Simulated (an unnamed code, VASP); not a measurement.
# Cross-check of CaF2 (Fluorite) between VASP and the unnamed code

Wanted: the spread between two codes on one cell, functional and k mesh. The cell is taken from a series of VASP runs on this material, whose earlier steps may have relaxed, scaled or displaced it; both programs get it as it stands.

Program: the unnamed code. Level of theory: plane waves, with VASP 6.6.1 beside it; zone-centre phonons at r2SCAN and zone-centre phonons at r2SCAN with rVV10. Results are calculated unless marked as measured.

## 1. Set-up

Symmetry: Fm-3m, No. 225, cubic system. The conventional cell has a = 5.451 Å, b = 5.451 Å, c = 5.451 Å, α = 90.00°, β = 90.00°, γ = 90.00°. Ca has 8 F at 2.36 Å nearest. Nearest to F lie 4 Ca at 2.36 Å. Farther neighbours and most contacts between anions are not listed.

## 2. The unnamed code: zone-centre phonons, r2SCAN

The unnamed code runs on its default PAW (the set named soft_2) files.

Second derivatives magnify differences that forces hide, and they need a tight electronic threshold.

Contents of input.yaml:

```yaml
crystal:
  lattice:
    - [0.0, 2.7256848952, 2.7256848952]
    - [2.7256848952, 0.0, 2.7256848952]
    - [2.7256848952, 2.7256848952, 0.0]
  atoms:
    - { symbol: Ca, position: [0.0, 0.0, 0.0] }
    - { symbol: F, position: [0.75, 0.75, 0.75] }
    - { symbol: F, position: [0.25, 0.25, 0.25] }
hamiltonian:
  xc: r2scan
  pseudopotentials: { kind: paw }
kpoints:
  mp_grid: { grid: [8, 8, 8] }
scf:
  occupations: { method: gaussian, width: 0.03 }
phonons:
  method: dfpt
  qpoints: [[0, 0, 0]]
```

Started as:

```console
$ dft run input.yaml --threads 4 --pin off --max-ram 9216MiB --backend cpu --events-out ev --progress --plain --runs-dir out
```

Numbers of over 12 decimals in the logs are rounded to 6 here.

Output:

```text
Engine: dft, x86_64-unknown-linux-gnu
Pseudopotentials: kind: paw
Pseudopotential: Ca, paw, valence charge 10, recommended cutoff 500 eV (meta_gga), Ca.paw
Pseudopotential: F, paw, valence charge 7, recommended cutoff 500 eV (meta_gga), F.paw
Functional definition: r2SCAN
  parameter k0 = 0.174
  parameter k1 = 0.065
  parameter a1 = 4.9479
  exchange = r2scan_x(k0 = k0, k1 = k1, a1 = a1)
  correlation = r2scan_c
Crystal: 3 atoms, lattice volume = 40.500 Å³
Basis set: ecut = 500 eV, 965 PW (Γ), exchange–correlation on 240×240×240 points (512 copies of the dense FFT grid, shifted against one another)
Bands: 16, of which v1, the nominal top of the filled ones, is band 12 counted from 1 (11 counted from 0)
Symmetry: 48 space group operations
k-points: 95 of 512 (irreducible under 4 space group operations, time reversal used)
Non-local potential: Ca, projectors of the file, l = 0: 3, l = 1: 2, l = 2: 2
Non-local potential: F, projectors of the file, l = 0: 2, l = 1: 2, l = 2: 1
PAW form: soft (Blöchl's): semilocal exchange-correlation on the pseudo side does not see the compensation charge
PAW frozen core: Ca, regenerated for the run's functional (the file was generated under x = pbe(κ = 0.804, μ = 0.219515), c = pbe(β = 0.066725))
PAW frozen core: F, regenerated for the run's functional (the file was generated under x = pbe(κ = 0.804, μ = 0.219515), c = pbe(β = 0.066725))
PAW one-centre angular grid: Ca, 302 points (default); XC on 160 Gauss nodes
PAW one-centre angular grid: F, 302 points (default); XC on 160 Gauss nodes
Initial density: superposition of atomic densities (neutral atoms: chi_scale 0, normalization atom), corrected by the library's trained network
Initial wavefunctions: pseudopotential atomic-orbital guess
Functional: x = r2scan, c = r2scan; τ floored in thin density (d = 2e-4 eV/Å³)
SCF iter   1: F=—  HF=-3448.049154 eV  |F-HF|=—  |Δ(HF+E_count)|=         —  Δρ=1.02e-2  dr2=4.01e-2  dr2_τ=6.99e-2  ethr=1.77e-3  ⟨swp⟩=6.9  Hψ=9530  notcnv=0
preconditioner: auto → none  [insulator: Δε(μ)=8.277 eV  Ē_g=19.809 eV  σ=0.030 eV  W_gap=1.00  n_scr=14 (ndim 8)  ℏωp=27.4 eV  f_vac=0.116  D(μ)=0.00/eV (n_scr^D=0)  ε∞_Penn≈2.9]
SCF iter   2: F=—  HF=-3448.120420 eV  |F-HF|=—  |Δ(HF+E_count)|=   7.13e-2  Δρ=6.28e-3  dr2=5.17e-3  dr2_τ=1.52e-3  ethr=1.67e-4  ⟨swp⟩=3.0  Hψ=3959  notcnv=0
SCF iter   3: F=—  HF=-3448.119199 eV  |F-HF|=—  |Δ(HF+E_count)|=   1.22e-3  Δρ=1.80e-3  dr2=5.01e-4  dr2_τ=1.08e-4  ethr=2.16e-5  ⟨swp⟩=2.0  Hψ=2901  notcnv=0
SCF iter   4: F=—  HF=-3448.119149 eV  |F-HF|=—  |Δ(HF+E_count)|=   5.05e-5  Δρ=4.01e-4  dr2=1.74e-5  dr2_τ=7.23e-6  ethr=2.09e-6  ⟨swp⟩=2.0  Hψ=2261  notcnv=0
SCF iter   5: F=—  HF=-3448.119156 eV  |F-HF|=—  |Δ(HF+E_count)|=   7.12e-6  Δρ=3.57e-5  dr2=1.43e-7  dr2_τ=4.65e-8  ethr=7.24e-8  ⟨swp⟩=2.0  Hψ=2569  notcnv=0
SCF iter   6: F=—  HF=-3448.119156 eV  |F-HF|=—  |Δ(HF+E_count)|=   1.80e-7  Δρ=1.95e-6  dr2=4.94e-10  dr2_τ=1.25e-10  ethr=5.94e-10  ⟨swp⟩=2.9  Hψ=2555  notcnv=0
SCF iter   7: F=-3448.119156 eV  HF=-3448.119156 eV  |F-HF|=1.46e-11  |Δ(HF+E_count)|=  2.97e-10  Δρ=1.88e-7  dr2=9.70e-12  dr2_τ=1.98e-12  ethr=1.00e-12  ⟨swp⟩=4.1  Hψ=7606  notcnv=0
SCF 1 converged in 7 iterations: F = -3448.119156 eV  dr2 = 9.70e-12
  greatest PAW one-centre occupation: 0.995 electrons in one spin orbital (limit 2), on the Ca atom at site 0 (counted from 0), in its partial waves of l = 0
DFPT response loops at Γ: preconditioner auto → none (the input reference at scf.mixing.eps_inf says where Resta's filter doesn't serve); β = 0.50; Broyden in place of MSR1
SCF converged after 7 iterations
Free energy (F): -3448.119156 eV
Harris-Foulkes:  -3448.119156 eV  (|F-HF|=1.46e-11)
Internal energy: -3448.119156 eV  (E = F + TS)
E sigma→0 (E₀):  -3448.119156 eV
Fermi energy:    6.797833 eV
--- Per-component energies (eV) ---
  E_band       = -207.966487
  E_kinetic    = 696.840946
  E_local      = -1785.694643  (includes V_loc(G=0)·N_el)
  E_nonlocal   = 208.375396
  E_hartree    = 636.584737
  E_xc         = -297.443332
  E_vxc        = -429.429989  (∫ρ·V_xc dr)
  E_paw        = -1269.925560  (= ΣΔE_a)
  E_vpaw       = -200.145862  (= ΣTr[D̂ρ^β])
  E_aug_tail   = 0.002235  (compensation charges beyond the density's cutoff)
  E_vtau       = 28.915837  (kinetic-family band-sum trace: ∫τ·v_τ [+ j·A + Jᵃ·Aᵃ] dr)
  E_ewald      = -1636.575485
  E_core_change = -0.283448  (= ΣΔE_core)
  E_smearing   = -0.000000  (= −TS)
  E_closure    = 0.000000  (closes the sum)
  Σ components = -3448.119156   (vs F -3448.119156, Δ=0.00e0)
--- Band table (eV; the first three rows and the last of 95) ---
  k-point 0: bands = [... 8 lower, 0.6887, 2.5423, 2.5423, 2.5423, 10.7936, 12.8175, 12.8175, 15.0137]
  k-point 1: bands = [... 8 lower, 0.8153, 2.3673, 2.4716, 2.4716, 11.1893, 12.8461, 12.8461, 14.8606]
  k-point 2: bands = [... 8 lower, 1.1150, 1.9963, 2.2905, 2.2905, 12.0901, 12.9151, 12.9151, 14.6063]
  k-point 94: bands = [... 8 lower, 1.7555, 1.7555, 2.5335, 2.7079, 11.9037, 13.3874, 13.6989, 13.6989]
--- Phonons (Γ-DFPT): 2 representative perturbations + reference, on 95 of 512 k-points (Σ response iterations 12) ---
  k mesh reduced under 4 symmetry operations, with k and −k counted as one. Each operation leaves every solved perturbation unchanged. A smaller set is not considered because the functional reads the kinetic-energy density
  ASR residual: 1.753e-4 → 0.000e0 eV/Å²; symmetrization residual: 3.212e-6 eV/Å²
  ASR residual per site (eV/Å²): 1.64e-4 1.75e-4 1.75e-4
  Γ frequencies (cm⁻¹): 0.00 0.00 0.00 257.59 257.59 257.59 324.45 324.45 324.45
  non-analytic LO–TO correction: not included (Born effective charges unavailable; polar crystals: no LO–TO splitting at Γ)
--- Phonons (arbitrary-q DFPT): 1 explicit q-point ---
  q = [0, 0, 0] (of the zone-centre solve; hermiticity 1.32e-6, symmetrization 1.97e-11): -0.00 -0.00 0.00 257.59 257.59 257.59 324.45 324.45 324.45
  sum rule: each row above includes the acoustic sum rule's correction from the zone centre's row sums; it moved no ω² by more than (1.58 cm⁻¹)²
```

The job ended after 17 s (4 threads of Intel Xeon Platinum 8375C at 2.90GHz (Ice Lake), shared host; peak memory 3.2 GiB).

Reading the cycles: dr2 is the Hartree energy of the density residual (eV), the measure of convergence; HF is the Harris–Foulkes estimate of the energy, which meets the free energy F at convergence.

## 3. VASP: zone-centre phonons, r2SCAN

The same cell, functional, mesh and smearing now go to VASP, with its own data sets and cutoff.

Lines of VASP's logs that name or quote its potential files are left out.

Contents of INCAR:

```
SYSTEM = CaF2
PREC = Accurate
ENCUT = 520
EDIFF = 1E-08
NELM = 100
ISMEAR = 0
SIGMA = 0.03
LREAL = .FALSE.
ALGO = Normal
METAGGA = R2SCAN
LASPH = .TRUE.
NBANDS = 18
LORBIT = 11
LWAVE = .FALSE.
LCHARG = .FALSE.
KPAR = 2
IBRION = 6
NFREE = 2
POTIM = 0.015
NSW = 1
ISIF = 2
```

Contents of POSCAR:

```
CaF2
1.0
    0.0000000000      2.7256848952      2.7256848952
    2.7256848952      0.0000000000      2.7256848952
    2.7256848952      2.7256848952      0.0000000000
Ca F
1 2
Direct
    0.0000000000      0.0000000000      0.0000000000
    0.7500000000      0.7500000000      0.7500000000
    0.2500000000      0.2500000000      0.2500000000
```

Contents of KPOINTS:

```
Automatic mesh
0
Gamma
8 8 8
0 0 0
```

PAW data sets: Ca_sv and F (PBE family, release 64).

Started as:

```console
$ mpirun -np 2 vasp_std
```

Output:

```text
[banner, memory and clock lines left out]
running    2 mpi-ranks, on    1 nodes
 distrk:  each k-point on    1 cores,    2 groups
 distr:  one band on    1 cores,    1 groups

 POSCAR found type information on POSCAR CaF
 POSCAR found :  2 types and       3 ions
|                                                                             |
|               ----> ADVICE to this user running VASP <----                  |
|                                                                             |
|     You enforced a specific xc type in the INCAR file but a different       |
|     [... a line on the potential file left out ...]
|     I HOPE YOU KNOW WHAT YOU ARE DOING!                                     |
|                                                                             |

 LDA part: xc-table for (None), standard interpolation
 POSCAR, INCAR and KPOINTS ok, starting setup
 FFT: planning ... GRIDC
 FFT: planning ... GRID_SOFT
 FFT: planning ... GRID
 WAVECAR not read
 entering main loop
       N       E                     dE             d eps       ncg     rms          rms(c)
DAV:   1     0.204687364708E+03    0.20469E+03   -0.13886E+04  1044   0.139E+03
DAV:   2    -0.226949852446E+02   -0.22738E+03   -0.22147E+03  1262   0.370E+02
DAV:   3    -0.333573138443E+02   -0.10662E+02   -0.10632E+02  1188   0.853E+01
DAV:   4    -0.337618776926E+02   -0.40456E+00   -0.40401E+00  1744   0.129E+01
DAV:   5    -0.337652704615E+02   -0.33928E-02   -0.33921E-02  1238   0.134E+00    0.703E+00
DAV:   6    -0.259202294255E+02    0.78450E+01   -0.27519E+00  1392   0.157E+01    0.302E+00
DAV:   7    -0.259478539246E+02   -0.27624E-01   -0.10740E+00  1182   0.750E+00    0.204E+00
DAV:   8    -0.259851757893E+02   -0.37322E-01   -0.56468E-01  1076   0.614E+00    0.135E+00
DAV:   9    -0.259492215985E+02    0.35954E-01   -0.20588E-01  1108   0.347E+00    0.100E-01
DAV:  10    -0.259495064005E+02   -0.28480E-03   -0.53428E-03  1456   0.739E-01    0.129E-01
DAV:  11    -0.259494343846E+02    0.72016E-04   -0.24912E-03  1078   0.384E-01    0.457E-02
DAV:  12    -0.259493918360E+02    0.42549E-04   -0.20089E-04  1236   0.115E-01    0.536E-03
DAV:  13    -0.259493915624E+02    0.27355E-06   -0.13083E-05  1250   0.292E-02    0.460E-03
DAV:  14    -0.259493909554E+02    0.60697E-06   -0.13380E-06  1232   0.880E-03    0.851E-04
DAV:  15    -0.259493910288E+02   -0.73316E-07   -0.30173E-07  1210   0.388E-03    0.985E-04
DAV:  16    -0.259493910079E+02    0.20885E-07   -0.18048E-08   780   0.104E-03    0.569E-04
DAV:  17    -0.259493909749E+02    0.32950E-07   -0.27995E-08  1018   0.117E-03    0.386E-05
DAV:  18    -0.259493909846E+02   -0.96497E-08   -0.37520E-10   540   0.183E-04
   1 F= -.25949391E+02 E0= -.25949391E+02  d E =-.438554E-15
[...]
2 F= -.25948766E+02 E0= -.25948766E+02  d E =-.377291E-15
[...]
3 F= -.25948766E+02 E0= -.25948766E+02  d E =-.377402E-15
[...]
4 F= -.25948805E+02 E0= -.25948805E+02  d E =-.531617E-15
 Finite differences progress:
  Degree of freedom:   2/  2
  Displacement:        1/  2
  Total:               3/  4
 bond charge predicted
       N       E                     dE             d eps       ncg     rms          rms(c)
DAV:   1    -0.259489925998E+02   -0.18744E-03   -0.46479E+00  3420   0.161E+01    0.180E-01
DAV:   2    -0.259491056743E+02   -0.11307E-03   -0.58964E-02  3480   0.193E+00    0.105E-01
DAV:   3    -0.259488535706E+02    0.25210E-03   -0.11593E-03  5480   0.262E-01    0.506E-02
DAV:   4    -0.259487941279E+02    0.59443E-04   -0.38034E-04  3940   0.197E-01    0.120E-02
DAV:   5    -0.259488037757E+02   -0.96477E-05   -0.65441E-05  3534   0.581E-02    0.984E-03
DAV:   6    -0.259488040496E+02   -0.27394E-06   -0.11065E-06  4718   0.108E-02    0.309E-03
DAV:   7    -0.259488039396E+02    0.11002E-06   -0.54540E-07  3712   0.820E-03    0.463E-04
DAV:   8    -0.259488039582E+02   -0.18587E-07   -0.10918E-07  3532   0.254E-03    0.506E-04
DAV:   9    -0.259488039632E+02   -0.49999E-08   -0.33246E-09  2486   0.520E-04
   5 F= -.25948804E+02 E0= -.25948804E+02  d E =-.526489E-15
 Finite differences progress:
  Degree of freedom:   2/  2
  Displacement:        2/  2
  Total:               4/  4
```

OUTCAR, selected parts (step 3):

```text
ion  position               nearest neighbor table
   1  0.000  0.000  0.000-   2 2.36   2 2.36   2 2.36   3 2.36   3 2.36   3 2.36   3 2.36   2 2.36

  LATTYP: Found a face centered cubic cell.
 ALAT       =     5.4513697904

 Subroutine GETGRP returns: Found 48 space group operations
 (whereof 48 operations were pure point group operations)

The static configuration has the point symmetry O_h .

 Found     29 irreducible k-points:

   k-points           NKPTS =     29   k-points in BZ     NKDIM =     29   number of bands    NBANDS=     18

   dimension x,y,z NGX =    30 NGY =   30 NGZ =   30
   dimension x,y,z NGXF=    60 NGYF=   60 NGZF=   60

   ENCUT  =  520.0 eV  38.22 Ry    6.18 a.u.   7.17  7.17  7.17*2*pi/ulx,y,z

   NELECT =      24.0000    total number of electrons

 k-points in reciprocal lattice and weights: Automatic mesh
   0.00000000  0.00000000  0.00000000       0.002
   0.12500000  0.00000000  0.00000000       0.016
   0.25000000  0.00000000  0.00000000       0.016
   0.37500000  0.00000000  0.00000000       0.016
   0.50000000  0.00000000  0.00000000       0.008
   0.12500000  0.12500000  0.00000000       0.012
   0.25000000  0.12500000  0.00000000       0.047
   0.37500000  0.12500000  0.00000000       0.047
   0.50000000  0.12500000  0.00000000       0.047
[...]
-0.37500000  0.50000000  0.12500000       0.023
  -0.25000000  0.50000000  0.25000000       0.012

 average (electrostatic) potential at core
       1 -49.7070       2 -81.2494       3 -81.2493

 E-fermi :  -1.3559

 k-point     1 :       0.0000    0.0000    0.0000
  band No.  band energies     occupation
    ...
      8      -3.6265      2.00000
      9      -3.6182      2.00000
     10      -1.7713      2.00000
     11      -1.7677      2.00000
     12      -1.7652      2.00000
     13       6.4711      0.00000
     14       8.5166      0.00000
     15       8.5168      0.00000
     16      10.6731      0.00000
     17      10.6948      0.00000
    ...

 k-point     2 :       0.1250    0.0000    0.0000
  band No.  band energies     occupation
    ...
      8      -3.5551      2.00000
      9      -3.4943      2.00000
     10      -1.9444      2.00000
     11      -1.8385      2.00000
     12      -1.8360      2.00000
     13       6.8687      0.00000
     14       8.5433      0.00000
     15       8.5476      0.00000
     16      10.5259      0.00000
     17      10.6489      0.00000
    ...

 k-point     3 :       0.2500    0.0000    0.0000
  band No.  band energies     occupation
    ...
      8      -3.3743      2.00000
      9      -3.1959      2.00000
     10      -2.3135      2.00000
     11      -2.0178      2.00000
     12      -2.0157      2.00000
     13       7.7751      0.00000
     14       8.6082      0.00000
     15       8.6216      0.00000
     16      10.2706      0.00000
     17      10.5535      0.00000
    ...

  Total        0.0000413     -0.0011453     -0.0011453      0.0000000     -0.0462121      0.0000000
  in kB        0.0016322     -0.0453072     -0.0453072      0.0000000     -1.8281386      0.0000000
  external PRESSURE =      -0.0296607 kB  Pullay stress =       0.0000000 kB

  energy-cutoff  :      520.00
  volume of cell :       40.50
      direct lattice vectors                 reciprocal lattice vectors
     0.000000000  2.725684895  2.725684895    -0.183440133  0.183440133  0.183440133
     2.725684895  0.000000000  2.725684895     0.183440133 -0.183440133  0.183440133
     2.725684895  2.725684895  0.000000000     0.183440133  0.183440133 -0.183440133

 POSITION                                       TOTAL-FORCE (eV/Angst)
 -----------------------------------------------------------------------------------
      0.00000      0.00000      0.00000        -0.039282     -0.000000     -0.000000
      4.07353      4.08853      4.08853         0.077455      0.000000      0.000000
      1.36284      1.36284      1.36284        -0.038174      0.000000      0.000000
 -----------------------------------------------------------------------------------
    total drift:                                0.003278      0.000000      0.000000

  FREE ENERGIE OF THE ION-ELECTRON SYSTEM (eV)
  ---------------------------------------------------
  free  energy   TOTEN  =       -25.9488039632 eV

  energy  without entropy=      -25.9488039632  energy(sigma->0) =      -25.94880396

 Eigenvectors and eigenvalues of the dynamical matrix
 ----------------------------------------------------

   1 f  =    9.947922 THz    62.504636 2PiTHz  331.826955 cm-1    41.141281 meV
             X         Y         Z           dx          dy          dz
      0.000000  0.000000  0.000000     0.000000   -0.000000    0.000000
      4.088527  4.088527  4.088527     0.027962   -0.045398    0.705094
      1.362842  1.362842  1.362842    -0.027962    0.045398   -0.705094

   2 f  =    9.947922 THz    62.504636 2PiTHz  331.826955 cm-1    41.141281 meV
             X         Y         Z           dx          dy          dz
      0.000000  0.000000  0.000000     0.000000   -0.000000    0.000000
      4.088527  4.088527  4.088527    -0.403965   -0.579963   -0.021321
      1.362842  1.362842  1.362842     0.403965    0.579963    0.021321

   3 f  =    9.947922 THz    62.504636 2PiTHz  331.826955 cm-1    41.141281 meV
             X         Y         Z           dx          dy          dz
      0.000000  0.000000  0.000000     0.000000    0.000000    0.000000
      4.088527  4.088527  4.088527    -0.579681    0.401972    0.048870
      1.362842  1.362842  1.362842     0.579681   -0.401972   -0.048870

   4 f  =    8.160008 THz    51.270842 2PiTHz  272.188565 cm-1    33.747066 meV
             X         Y         Z           dx          dy          dz
      0.000000  0.000000  0.000000     0.089011   -0.697113    0.027027
      4.088527  4.088527  4.088527    -0.063621    0.498266   -0.019318
      1.362842  1.362842  1.362842    -0.063621    0.498266   -0.019318

   5 f  =    8.160008 THz    51.270842 2PiTHz  272.188565 cm-1    33.747066 meV
             X         Y         Z           dx          dy          dz
      0.000000  0.000000  0.000000     0.037763   -0.022391   -0.701920
      4.088527  4.088527  4.088527    -0.026991    0.016004    0.501703
      1.362842  1.362842  1.362842    -0.026991    0.016004    0.501703

   6 f  =    8.160008 THz    51.270842 2PiTHz  272.188565 cm-1    33.747066 meV
             X         Y         Z           dx          dy          dz
      0.000000  0.000000  0.000000    -0.696614   -0.090289   -0.034597
      4.088527  4.088527  4.088527     0.497910    0.064535    0.024729
      1.362842  1.362842  1.362842     0.497910    0.064535    0.024729

   7 f/i=    0.064910 THz     0.407843 2PiTHz    2.165174 cm-1     0.268447 meV
             X         Y         Z           dx          dy          dz
      0.000000  0.000000  0.000000    -0.708887   -0.046035   -0.027210
      4.088527  4.088527  4.088527    -0.495894   -0.032203   -0.019034
      1.362842  1.362842  1.362842    -0.495894   -0.032203   -0.019034

   8 f/i=    0.064910 THz     0.407843 2PiTHz    2.165174 cm-1     0.268447 meV
             X         Y         Z           dx          dy          dz
      0.000000  0.000000  0.000000     0.027536   -0.004151   -0.710356
      4.088527  4.088527  4.088527     0.019262   -0.002904   -0.496921
      1.362842  1.362842  1.362842     0.019262   -0.002904   -0.496921

   9 f/i=    0.064910 THz     0.407843 2PiTHz    2.165174 cm-1     0.268447 meV
             X         Y         Z           dx          dy          dz
      0.000000  0.000000  0.000000     0.045841   -0.709397    0.005922
      4.088527  4.088527  4.088527     0.032067   -0.496250    0.004143
      1.362842  1.362842  1.362842     0.032067   -0.496250    0.004143

 ELASTIC MODULI CONTR FROM IONIC RELAXATION (kBar)
 Direction    XX          YY          ZZ          XY          YZ          ZX
 --------------------------------------------------------------------------------
 XX          -0.0000      0.0000     -0.0000      0.0000      0.0000     -0.0000
 YY           0.0000     -0.0000      0.0000      0.0000      0.0000      0.0000
 ZZ          -0.0000      0.0000     -0.0000      0.0000      0.0000     -0.0000
 XY           0.0000      0.0000      0.0000    -97.6069     -0.0000      0.0000
 YZ           0.0000      0.0000      0.0000     -0.0000    -97.6069      0.0000
 ZX          -0.0000      0.0000     -0.0000      0.0000      0.0000    -97.6069
 --------------------------------------------------------------------------------

 total charge
# of ion       s       p       d       tot
------------------------------------------
    1        2.017   5.871   0.199   8.088
    2        1.737   4.418   0.000   6.155
    3        1.737   4.418   0.000   6.155
--------------------------------------------------
tot          5.492  14.707   0.199  20.397

[... 3 further parts left out ...]
```

(Part 1 of 2 ends here.)

[Lines on the potential files, build, host, timing and source positions are cut from VASP's logs without a mark.]

[Logs are printed without paths, hosts, clocks, repeated set-up lines and the standing remarks that a program may print on its own settings, such as how far it seeks lower states.]

[Hosts, paths, dates, database ids (printed as entryN), source tags and the programs' standing remarks are cut or masked in the printed files.]
